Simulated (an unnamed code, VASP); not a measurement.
# CuCl2 in two plane-wave programs, part 2 of 3

Wanted: the spread between two codes on one cell, functional and k mesh.  The cell is taken from a series of runs on this material, whose earlier steps may have relaxed or scaled it; both programs get it as it stands.

VASP 6.6.1 and the unnamed code.

So far: Set-up; the unnamed code: electric field gradients, PBE, DFT+U.

## (3) VASP: electric field gradients, PBE, DFT+U

Level of this step: PBE, DFT+U (Cu d 7.5 eV), spin-polarised from a ferromagnetic start; plane waves and PAW (Cu, Cl) (VASP).

The same cell, functional, mesh and smearing now go to VASP, with its own data sets and cutoff.

Lines of VASP's logs that name or quote its potential files are left out.

INCAR reads:

```
SYSTEM = CuCl2
PREC = Accurate
ENCUT = 400
EDIFF = 1E-06
NELM = 100
ISMEAR = -1
SIGMA = 0.01
LREAL = .FALSE.
ALGO = Normal
GGA = PE
NBANDS = 21
ISPIN = 2
MAGMOM = 0.49 0.19 0.19
LDAU = .TRUE.
LDAUTYPE = 2
LDAUL = 2 -1
LDAUU = 7.5 0
LDAUJ = 0 0
LDAUPRINT = 1
LASPH = .TRUE.
LMAXMIX = 4
LORBIT = 11
LWAVE = .FALSE.
LCHARG = .FALSE.
KPAR = 2
ISIF = 2
LEFG = .TRUE.
```

POSCAR reads:

```
CuCl2
1.0
    3.4519000000     -1.6497500000      0.0000000000
    3.4519000000      1.6497500000      0.0000000000
   -3.2677500000      0.0000000000      5.7746100000
Cu Cl
1 2
Direct
    0.0000000000      0.0000000000      0.0000000000
    0.2754000000      0.2754000000      0.7706000000
    0.7246000000      0.7246000000      0.2294000000
```

KPOINTS reads:

```
Automatic mesh
0
Gamma
6 6 3
0 0 0
```

Potentials, in the order of the species: Cu and Cl (PBE family, release 64).

Run with:

```bash
> mpirun -np 2 vasp_std
```

Numbers of over 12 decimals in the logs are rounded to 6 here.

The log of the run:

```text
[banner, memory and clock lines left out]
running    2 mpi-ranks, on    1 nodes
 distrk:  each k-point on    1 cores,    2 groups
 distr:  one band on    1 cores,    1 groups

 POSCAR found type information on POSCAR CuCl
 POSCAR found :  2 types and       3 ions
 LDA part: xc-table for (Slater+PW92), standard interpolation
 POSCAR, INCAR and KPOINTS ok, starting setup
 FFT: planning ... GRIDC
 FFT: planning ... GRID_SOFT
 FFT: planning ... GRID
 WAVECAR not read
 entering main loop
       N       E                     dE             d eps       ncg     rms          rms(c)
DAV:   1     0.190436843882E+03    0.19044E+03   -0.97976E+03  2864   0.107E+03
DAV:   2     0.149749092481E+02   -0.17546E+03   -0.16491E+03  3072   0.269E+02
DAV:   3    -0.607126069307E+01   -0.21046E+02   -0.20612E+02  3529   0.102E+02
DAV:   4    -0.685033311812E+01   -0.77907E+00   -0.77635E+00  3387   0.199E+01
DAV:   5    -0.687925632352E+01   -0.28923E-01   -0.28917E-01  4126   0.412E+00    0.835E+00
DAV:   6    -0.673853467789E+01    0.14072E+00   -0.49121E+00  3492   0.870E+01    0.449E+00
DAV:   7    -0.694987381722E+01   -0.21134E+00   -0.13888E+00  4072   0.141E+01    0.321E+00
DAV:   8    -0.695377889936E+01   -0.39051E-02   -0.31093E-01  3648   0.144E+01    0.215E+00
DAV:   9    -0.698001857726E+01   -0.26240E-01   -0.58875E-02  4266   0.733E+00    0.799E-01
DAV:  10    -0.698016421765E+01   -0.14564E-03   -0.45387E-02  3788   0.769E+00    0.222E-01
DAV:  11    -0.698097935864E+01   -0.81514E-03   -0.11237E-02  3995   0.123E+00    0.119E-01
DAV:  12    -0.698117932649E+01   -0.19997E-03   -0.97979E-04  4229   0.243E-01    0.565E-02
DAV:  13    -0.698127061069E+01   -0.91284E-04   -0.19539E-04  4354   0.160E-01    0.514E-02
DAV:  14    -0.698126112156E+01    0.94891E-05   -0.61170E-05  3860   0.261E-01    0.202E-02
DAV:  15    -0.698126131413E+01   -0.19258E-06   -0.48177E-05  4522   0.176E-01    0.300E-03
DAV:  16    -0.698126252930E+01   -0.12152E-05   -0.10314E-05  3196   0.218E-02    0.584E-03
DAV:  17    -0.698126248042E+01    0.48882E-07   -0.21676E-07  1893   0.495E-03
ion   1
     0.0000000     0.0000000     0.0000000    -3.0212505   -26.3789459    22.0810693
     0.0000464     0.0000000     0.0000000    -3.0212505   -26.3789455    22.0810690
     0.0000639     0.0000000     0.0000000    -3.0212504   -26.3789452    22.0810687
     0.0000880     0.0000000     0.0000000    -3.0212504   -26.3789446    22.0810682
     0.0001211     0.0000000     0.0000000    -3.0212502   -26.3789434    22.0810672

     0.0000000     0.0000000     0.0000000   -15.4749989   -95.7707523    74.0548953
     0.0000464     0.0000000     0.0000000   -15.4751225   -95.7728825    74.0568402
     0.0000639     0.0000000     0.0000000   -15.4751960   -95.7741447    74.0579926
     0.0000880     0.0000000     0.0000000   -15.4753175   -95.7762311    74.0598974
     0.0001211     0.0000000     0.0000000   -15.4755175   -95.7796627    74.0630302

ion   2
     0.0000000     0.0000000    -0.0000000     0.7304130    -3.3285038     3.6346401
     0.0000382     0.0000000    -0.0000000     0.7304130    -3.3285038     3.6346401
     0.0000526     0.0000000    -0.0000000     0.7304130    -3.3285038     3.6346401
     0.0000724     0.0000000    -0.0000000     0.7304130    -3.3285037     3.6346400
     0.0000997     0.0000000    -0.0000000     0.7304130    -3.3285037     3.6346400

     0.0000000     0.0000000    -0.0000000    11.0545107   -54.1702217    58.8864630
     0.0000382     0.0000000    -0.0000000    11.0544709   -54.1700256    58.8862499
     0.0000526     0.0000000    -0.0000000    11.0544468   -54.1699071    58.8861210
     0.0000724     0.0000000    -0.0000000    11.0544068   -54.1697103    58.8859071
     0.0000997     0.0000000    -0.0000000    11.0543409   -54.1693863    58.8855548

ion   3
     0.0000000     0.0000000    -0.0000000     0.7304130    -3.3285038     3.6346401
     0.0000382     0.0000000    -0.0000000     0.7304130    -3.3285038     3.6346401
     0.0000526     0.0000000    -0.0000000     0.7304130    -3.3285038     3.6346401
     0.0000724     0.0000000    -0.0000000     0.7304130    -3.3285037     3.6346400
     0.0000997     0.0000000    -0.0000000     0.7304130    -3.3285037     3.6346400

     0.0000000     0.0000000    -0.0000000    11.0545107   -54.1702217    58.8864630
     0.0000382     0.0000000    -0.0000000    11.0544709   -54.1700256    58.8862499
     0.0000526     0.0000000    -0.0000000    11.0544468   -54.1699071    58.8861210
     0.0000724     0.0000000    -0.0000000    11.0544068   -54.1697103    58.8859071
     0.0000997     0.0000000    -0.0000000    11.0543409   -54.1693863    58.8855548

   1 F= -.69812625E+01 E0= -.69812625E+01  d E =-.136397E-13  mag=     1.0000
```

From OUTCAR (step 3):

```text
ion  position               nearest neighbor table
   1  0.000  0.000  0.000-   3 2.26   3 2.26   2 2.26   2 2.26
   2  0.275  0.275  0.771-   1 2.26   1 2.26
   3  0.725  0.725  0.229-   1 2.26   1 2.26

  LATTYP: Found a base centered monoclinic cell.
 ALAT       =     6.9038000000
 B/A-ratio  =     0.4779252006
 C/A-ratio  =     0.9610767717
 COS(beta)  =    -0.4924958109

 Subroutine GETGRP returns: Found  4 space group operations
 (whereof  4 operations were pure point group operations)

The static configuration has the point symmetry C_2h.

 Found     34 irreducible k-points:

   k-points           NKPTS =     34   k-points in BZ     NKDIM =     34   number of bands    NBANDS=     21

   dimension x,y,z NGX =    28 NGY =   28 NGZ =   48
   dimension x,y,z NGXF=    56 NGYF=   56 NGZF=   96

   ENCUT  =  400.0 eV  29.40 Ry    5.42 a.u.   6.24  6.24 10.82*2*pi/ulx,y,z

   NELECT =      25.0000    total number of electrons

 k-points in reciprocal lattice and weights: Automatic mesh
   0.00000000  0.00000000  0.00000000       0.009
   0.16666667 -0.00000000  0.00000000       0.037
   0.33333333  0.00000000  0.00000000       0.037
   0.50000000  0.00000000 -0.00000000       0.019
   0.16666667  0.16666667  0.00000000       0.019
   0.33333333  0.16666667  0.00000000       0.037
   0.50000000  0.16666667  0.00000000       0.037
  -0.33333333  0.16666667  0.00000000       0.037
  -0.16666667  0.16666667  0.00000000       0.019
[...]
-0.16666667 -0.33333333  0.33333333       0.037
  -0.16666667 -0.16666667  0.33333333       0.019

atom =   1  type =  1  l = 2

 onsite density matrix

spin component  1

  0.9853  0.0184  0.0000  0.0000  0.0000
  0.0184  1.0043  0.0000  0.0000  0.0000
  0.0000  0.0000  0.9745  0.0005 -0.0003
  0.0000  0.0000  0.0005  0.9768 -0.0026
  0.0000  0.0000 -0.0003 -0.0026  0.9767

spin component  2

  0.8157 -0.2584  0.0000  0.0000  0.0000
 -0.2584  0.5471  0.0000  0.0000  0.0000
  0.0000  0.0000  0.9734  0.0007  0.0000
  0.0000  0.0000  0.0007  0.9752 -0.0021
  0.0000  0.0000  0.0000 -0.0021  0.9753

 occupancies and eigenvectors

  o =  0.3902  v =  0.0000  0.0000  0.0000  0.0000  0.0000 -0.5190 -0.8547  0.0000  0.0000  0.0000      0.0000  0.0000  0.0000  0.0000  0.0000  0.0000  0.0000  0.0000  0.0000  0.0000
  o =  0.9726  v =  0.0000  0.0000  0.0000  0.0000  0.0000 -0.8547  0.5190  0.0000  0.0000  0.0000      0.0000  0.0000  0.0000  0.0000  0.0000  0.0000  0.0000  0.0000  0.0000  0.0000
  o =  0.9727  v =  0.0000  0.0000  0.0000  0.0000  0.0000  0.0000  0.0000  0.6452 -0.5959 -0.4781      0.0000  0.0000  0.0000  0.0000  0.0000  0.0000  0.0000  0.0000  0.0000  0.0000
  o =  0.9738  v =  0.0000  0.0000  0.0000  0.0000  0.0000  0.0000  0.0000  0.7538  0.3945  0.5256      0.0000  0.0000  0.0000  0.0000  0.0000  0.0000  0.0000  0.0000  0.0000  0.0000
  o =  0.9741  v =  0.0000  0.0000 -0.4520  0.6608  0.5991  0.0000  0.0000  0.0000  0.0000  0.0000      0.0000  0.0000  0.0000  0.0000  0.0000  0.0000  0.0000  0.0000  0.0000  0.0000
  o =  0.9741  v = -0.8544  0.5197  0.0000  0.0000  0.0000  0.0000  0.0000  0.0000  0.0000  0.0000      0.0000  0.0000  0.0000  0.0000  0.0000  0.0000  0.0000  0.0000  0.0000  0.0000
  o =  0.9745  v =  0.0000  0.0000  0.8847  0.2465  0.3956  0.0000  0.0000  0.0000  0.0000  0.0000      0.0000  0.0000  0.0000  0.0000  0.0000  0.0000  0.0000  0.0000  0.0000  0.0000
  o =  0.9774  v =  0.0000  0.0000  0.0000  0.0000  0.0000  0.0000  0.0000 -0.1246 -0.6995  0.7037      0.0000  0.0000  0.0000  0.0000  0.0000  0.0000  0.0000  0.0000  0.0000  0.0000
  o =  0.9794  v =  0.0000  0.0000 -0.1138 -0.7089  0.6961  0.0000  0.0000  0.0000  0.0000  0.0000      0.0000  0.0000  0.0000  0.0000  0.0000  0.0000  0.0000  0.0000  0.0000  0.0000
  o =  1.0155  v =  0.5197  0.8544  0.0000  0.0000  0.0000  0.0000  0.0000  0.0000  0.0000  0.0000      0.0000  0.0000  0.0000  0.0000  0.0000  0.0000  0.0000  0.0000  0.0000  0.0000

 average (electrostatic) potential at core
       1 -69.0294       2 -93.2288       3 -93.2288

 E-fermi :   1.3463

 spin component 1
 k-point     1 :       0.0000    0.0000    0.0000
  band No.  band energies     occupation
    ...
      9      -0.0737      1.00000
     10       0.0912      1.00000
     11       0.1282      1.00000
     12       0.2805      1.00000
     13       1.0223      1.00000
     14       6.0487      0.00000
     15       7.4607      0.00000
     16      10.2336      0.00000
     17      11.4699      0.00000
     18      12.3028      0.00000
    ...

 k-point     2 :       0.1667   -0.0000    0.0000
  band No.  band energies     occupation
    ...
      9      -0.9542      1.00000
     10      -0.2339      1.00000
     11      -0.1184      1.00000
     12       0.2861      1.00000
     13       0.5539      1.00000
     14       7.1090      0.00000
     15       8.0426      0.00000
     16      10.0280      0.00000
     17      11.3362      0.00000
     18      12.2193      0.00000
    ...

 k-point     3 :       0.3333    0.0000    0.0000
  band No.  band energies     occupation
    ...
      9      -1.9196      1.00000
     10      -1.5355      1.00000
     11      -0.3867      1.00000
     12       0.1863      1.00000
     13       0.5031      1.00000
     14       7.5303      0.00000
     15       8.3021      0.00000
     16      10.2535      0.00000
     17      10.8852      0.00000
     18      12.4236      0.00000
    ...

 k-point     4 :       0.5000    0.0000   -0.0000
  band No.  band energies     occupation
    ...
      9      -2.5264      1.00000
     10      -1.7513      1.00000
     11      -0.3573      1.00000
     12       0.0559      1.00000
     13       0.4760      1.00000
     14       7.1892      0.00000
     15       8.0950      0.00000
     16      10.4430      0.00000
     17      10.4830      0.00000
     18      12.6673      0.00000
    ...

 k-point     5 :       0.1667    0.1667    0.0000
  band No.  band energies     occupation
    ...
      9      -0.6737      1.00000
     10      -0.4817      1.00000
     11      -0.1775      1.00000
     12       0.3582      1.00000
     13       1.0087      1.00000
     14       6.9116      0.00000
     15       8.4781      0.00000
     16       9.4357      0.00000
     17      11.7021      0.00000
     18      12.4904      0.00000
    ...

 k-point     6 :       0.3333    0.1667    0.0000
  band No.  band energies     occupation
    ...
      9      -1.1480      1.00000
     10      -1.0538      1.00000
     11      -0.5064      1.00000
     12       0.0700      1.00000
     13       0.4801      1.00000
     14       7.9865      0.00000
     15       8.8760      0.00000
     16      10.3299      0.00000
     17      11.5277      0.00000
     18      12.0083      0.00000
    ...

  Total        0.6501592      0.9701403      1.1736314      0.0000000      0.0000000      0.3630627
  in kB       15.8380347     23.6328518     28.5899445      0.0000000      0.0000000      8.8442949
  external PRESSURE =      22.6869437 kB  Pullay stress =       0.0000000 kB

  energy-cutoff  :      400.00
  volume of cell :       65.77
      direct lattice vectors                 reciprocal lattice vectors
     3.451900000 -1.649750000  0.000000000     0.144847765 -0.303076224  0.081966797
     3.451900000  1.649750000  0.000000000     0.144847765  0.303076224  0.081966797
    -3.267750000  0.000000000  5.774610000     0.000000000  0.000000000  0.173171868

 POSITION                                       TOTAL-FORCE (eV/Angst)
 -----------------------------------------------------------------------------------
      0.00000      0.00000      0.00000        -0.000000      0.000000      0.000000
     -0.61682      0.00000      4.44991        -0.134237      0.000000     -0.283268
      4.25287      0.00000      1.32470         0.134237      0.000000      0.283268
 -----------------------------------------------------------------------------------
    total drift:                                0.000000      0.000000     -0.000000

  FREE ENERGIE OF THE ION-ELECTRON SYSTEM (eV)
  ---------------------------------------------------
  free  energy   TOTEN  =        -6.9812624804 eV

  energy  without entropy=       -6.9812624804  energy(sigma->0) =       -6.98126248

 Electric field gradients after diagonalization (V/A^2)
 (convention: |V_zz| > |V_xx| > |V_yy|)
----------------------------------------------------------------------
 ion       V_xx      V_yy      V_zz     asymmetry (V_yy - V_xx)/ V_zz
----------------------------------------------------------------------
   1      83.316    72.415  -155.732       0.070
   2      70.950    27.614   -98.564       0.440
   3      70.950    27.614   -98.564       0.440
----------------------------------------------------------------------

 total charge
# of ion       s       p       d       tot
------------------------------------------
    1        0.350   0.343   9.184   9.877
    2        1.603   3.519   0.000   5.122
    3        1.603   3.519   0.000   5.122
--------------------------------------------------
tot          3.556   7.382   9.184  20.122

 magnetization (x)
# of ion       s       p       d       tot
------------------------------------------
    1       -0.004  -0.003   0.631   0.624
    2        0.007   0.145   0.000   0.152
    3        0.007   0.145   0.000   0.152
--------------------------------------------------
tot          0.009   0.288   0.631   0.928

[... 6 further parts left out ...]
```

The magnetic state follows from one typed start and may not be the lowest. The gap is read on the k-mesh alone, so it is an upper bound where the band edges lie off the mesh. The atoms bear forces, and field gradients depend strongly on their positions.

## (4) Differences

Known differences besides the PAW data sets themselves: VASP starts from the moments at which the unnamed code ended; U acts on the PAW sphere in VASP and on atomic orbitals in the unnamed code, so only states and trends compare; the data sets hold 33 valence electrons in the unnamed code (default PAW (the set named soft_2) files) and 25 in VASP; the cutoff is 420 eV in the unnamed code and 400 eV in VASP; the unnamed code adds the response of the frozen cores to the gradients, VASP leaves it out; site moments are counted in spheres of each program's own size. Total energies have different zeros and are not compared.

The two programs side by side:

```csv
quantity,unnamed code,VASP,difference
gap on the k mesh (eV),0.763,1.607,-0.844
total moment (μB),1.00,1.00,0.00
moment on Cu1 (μB),0.49,0.62,-0.14
moment on Cl2 (μB),0.20,0.15,+0.04
moment on Cl3 (μB),0.20,0.15,+0.04
Vzz at Cu1 (V/Å²),-93.4,-155.7,+62.3
Vzz at Cl2 (V/Å²),-125.8,-98.6,-27.2
Vzz at Cl3 (V/Å²),-125.8,-98.6,-27.2
```

Forces (eV/Å; atoms numbered as in POSCAR):

```csv
atom,"unnamed code x, y, z","VASP x, y, z"
Cu1,"0.000, 0.000, 0.000","0.000, 0.000, 0.000"
Cl2,"-0.151, 0.000, -0.411","-0.134, 0.000, -0.283"
Cl3,"0.151, 0.000, 0.411","0.134, 0.000, 0.283"
```

The forces differ by 60 meV/Å r.m.s., which is 40.9 % of the r.m.s. force of 0.15 eV/Å (both taken over all components).

## (5) Further runs

How far does this hang on the set-up? Further runs change one program's set-up at a time, as the table lists.

```csv
run,difference in moment on Cu1 (μB)
as above,-0.14
VASP with the data sets Cu_sv_GW and Cl_GW and a cutoff of 750 eV,-0.21
VASP with the data sets Cu and Cl_h and a cutoff of 660 eV,-0.14
```

## (6) the unnamed code: electric field gradients, r2SCAN

Field gradients test the density near the nuclei, where the PAW reconstruction matters most.

The cell is taken from a series of runs on this material, whose earlier steps may have relaxed or scaled it; both programs get it as it stands.

input.yaml reads:

```yaml
crystal:
  lattice:
    - [3.4519, -1.64975, 0.0]
    - [3.4519, 1.64975, 0.0]
    - [-3.26775, 0.0, 5.77461]
  atoms:
    - { symbol: Cu, position: [0.0, 0.0, 0.0], spin: 1.0 }
    - { symbol: Cl, position: [0.2754, 0.2754, 0.7706] }
    - { symbol: Cl, position: [0.7246, 0.7246, 0.2294] }
magnetization:
  spin_polarized: true
kpoints:
  mp_grid: { grid: [6, 6, 3] }
scf:
  lower_state_search: "off"
  occupations: { method: fermi_dirac, width: 0.01 }
hamiltonian:
  xc: r2scan
output:
  efg:
    contact_densities: true
    quadrupole_moments_barn: { Cu: -0.22, Cl: -0.08112 }
  forces: true
  eigenstates:
    nscf_kmesh: { grid: [6, 6, 3] }
    top_band: c32
    magnetocrystalline_anisotropy:
      directions:
        - [1, 0, 0]
        - [0, 1, 0]
        - [0, 0, 1]
        - [1, 1, 0]
        - [1, 0, 1]
        - [0, 1, 1]
        - [1, 1, 1]
```

Run with:

```bash
> dft run input.yaml --threads 4 --pin off --max-ram 8192MiB --backend cpu --events-out ev --progress --plain --runs-dir out
```

The log of the run:

```text
[...]
Crystal: 3 atoms, lattice volume = 65.770 Å³
Basis set: ecut = 500 eV, 1629 PW (Γ), exchange–correlation on 120×120×200 points (64 copies of the dense FFT grid, shifted against one another)
Bands: 21, of which v1, the nominal top of the filled ones, is band 17 counted from 1 (16 counted from 0)
Symmetry: 4 space group operations
[...]
k-points: 34 of 108
[...]
--- Band table (eV; the first three rows and the last of 68) ---
  k-point 0 ↑: bands = [... 13 lower, 2.1907, 2.3736, 3.0623, 3.8709, 8.9129, 10.1423, 12.9476, 14.4239]
  k-point 1 ↑: bands = [... 13 lower, 1.9520, 2.1591, 3.1575, 3.8958, 9.7238, 10.3662, 12.7957, 14.3305]
  k-point 2 ↑: bands = [... 13 lower, 2.0381, 2.6571, 2.8407, 3.3654, 9.9673, 10.7287, 12.7526, 14.0931]
  k-point 33 ↓: bands = [... 13 lower, 2.0847, 2.4208, 3.3270, 5.2419, 10.5879, 11.9555, 12.9080, 13.9891]
[key lines of the parts left out:]
SCF converged after 20 iterations
Magnetization: 1.0000 μB (17.0000 up, 16.0000 down)
Free energy (F): -8800.516143 eV
Fermi energy:    4.329477 eV
```

The job ended after 20 s (4 threads of Arm Neoverse V2, shared host; peak memory 0.62 GiB).

(Part 2 of 3 ends here.)

[Lines on the potential files, build, host, timing and source positions are cut from VASP's logs without a mark.]

[Logs are printed without paths, hosts, clocks, repeated set-up lines and the standing remarks that a program may print on its own settings, such as how far it seeks lower states.]

[Hosts, paths, dates, database ids (printed as entryN), source tags and the programs' standing remarks are cut or masked in the printed files.]
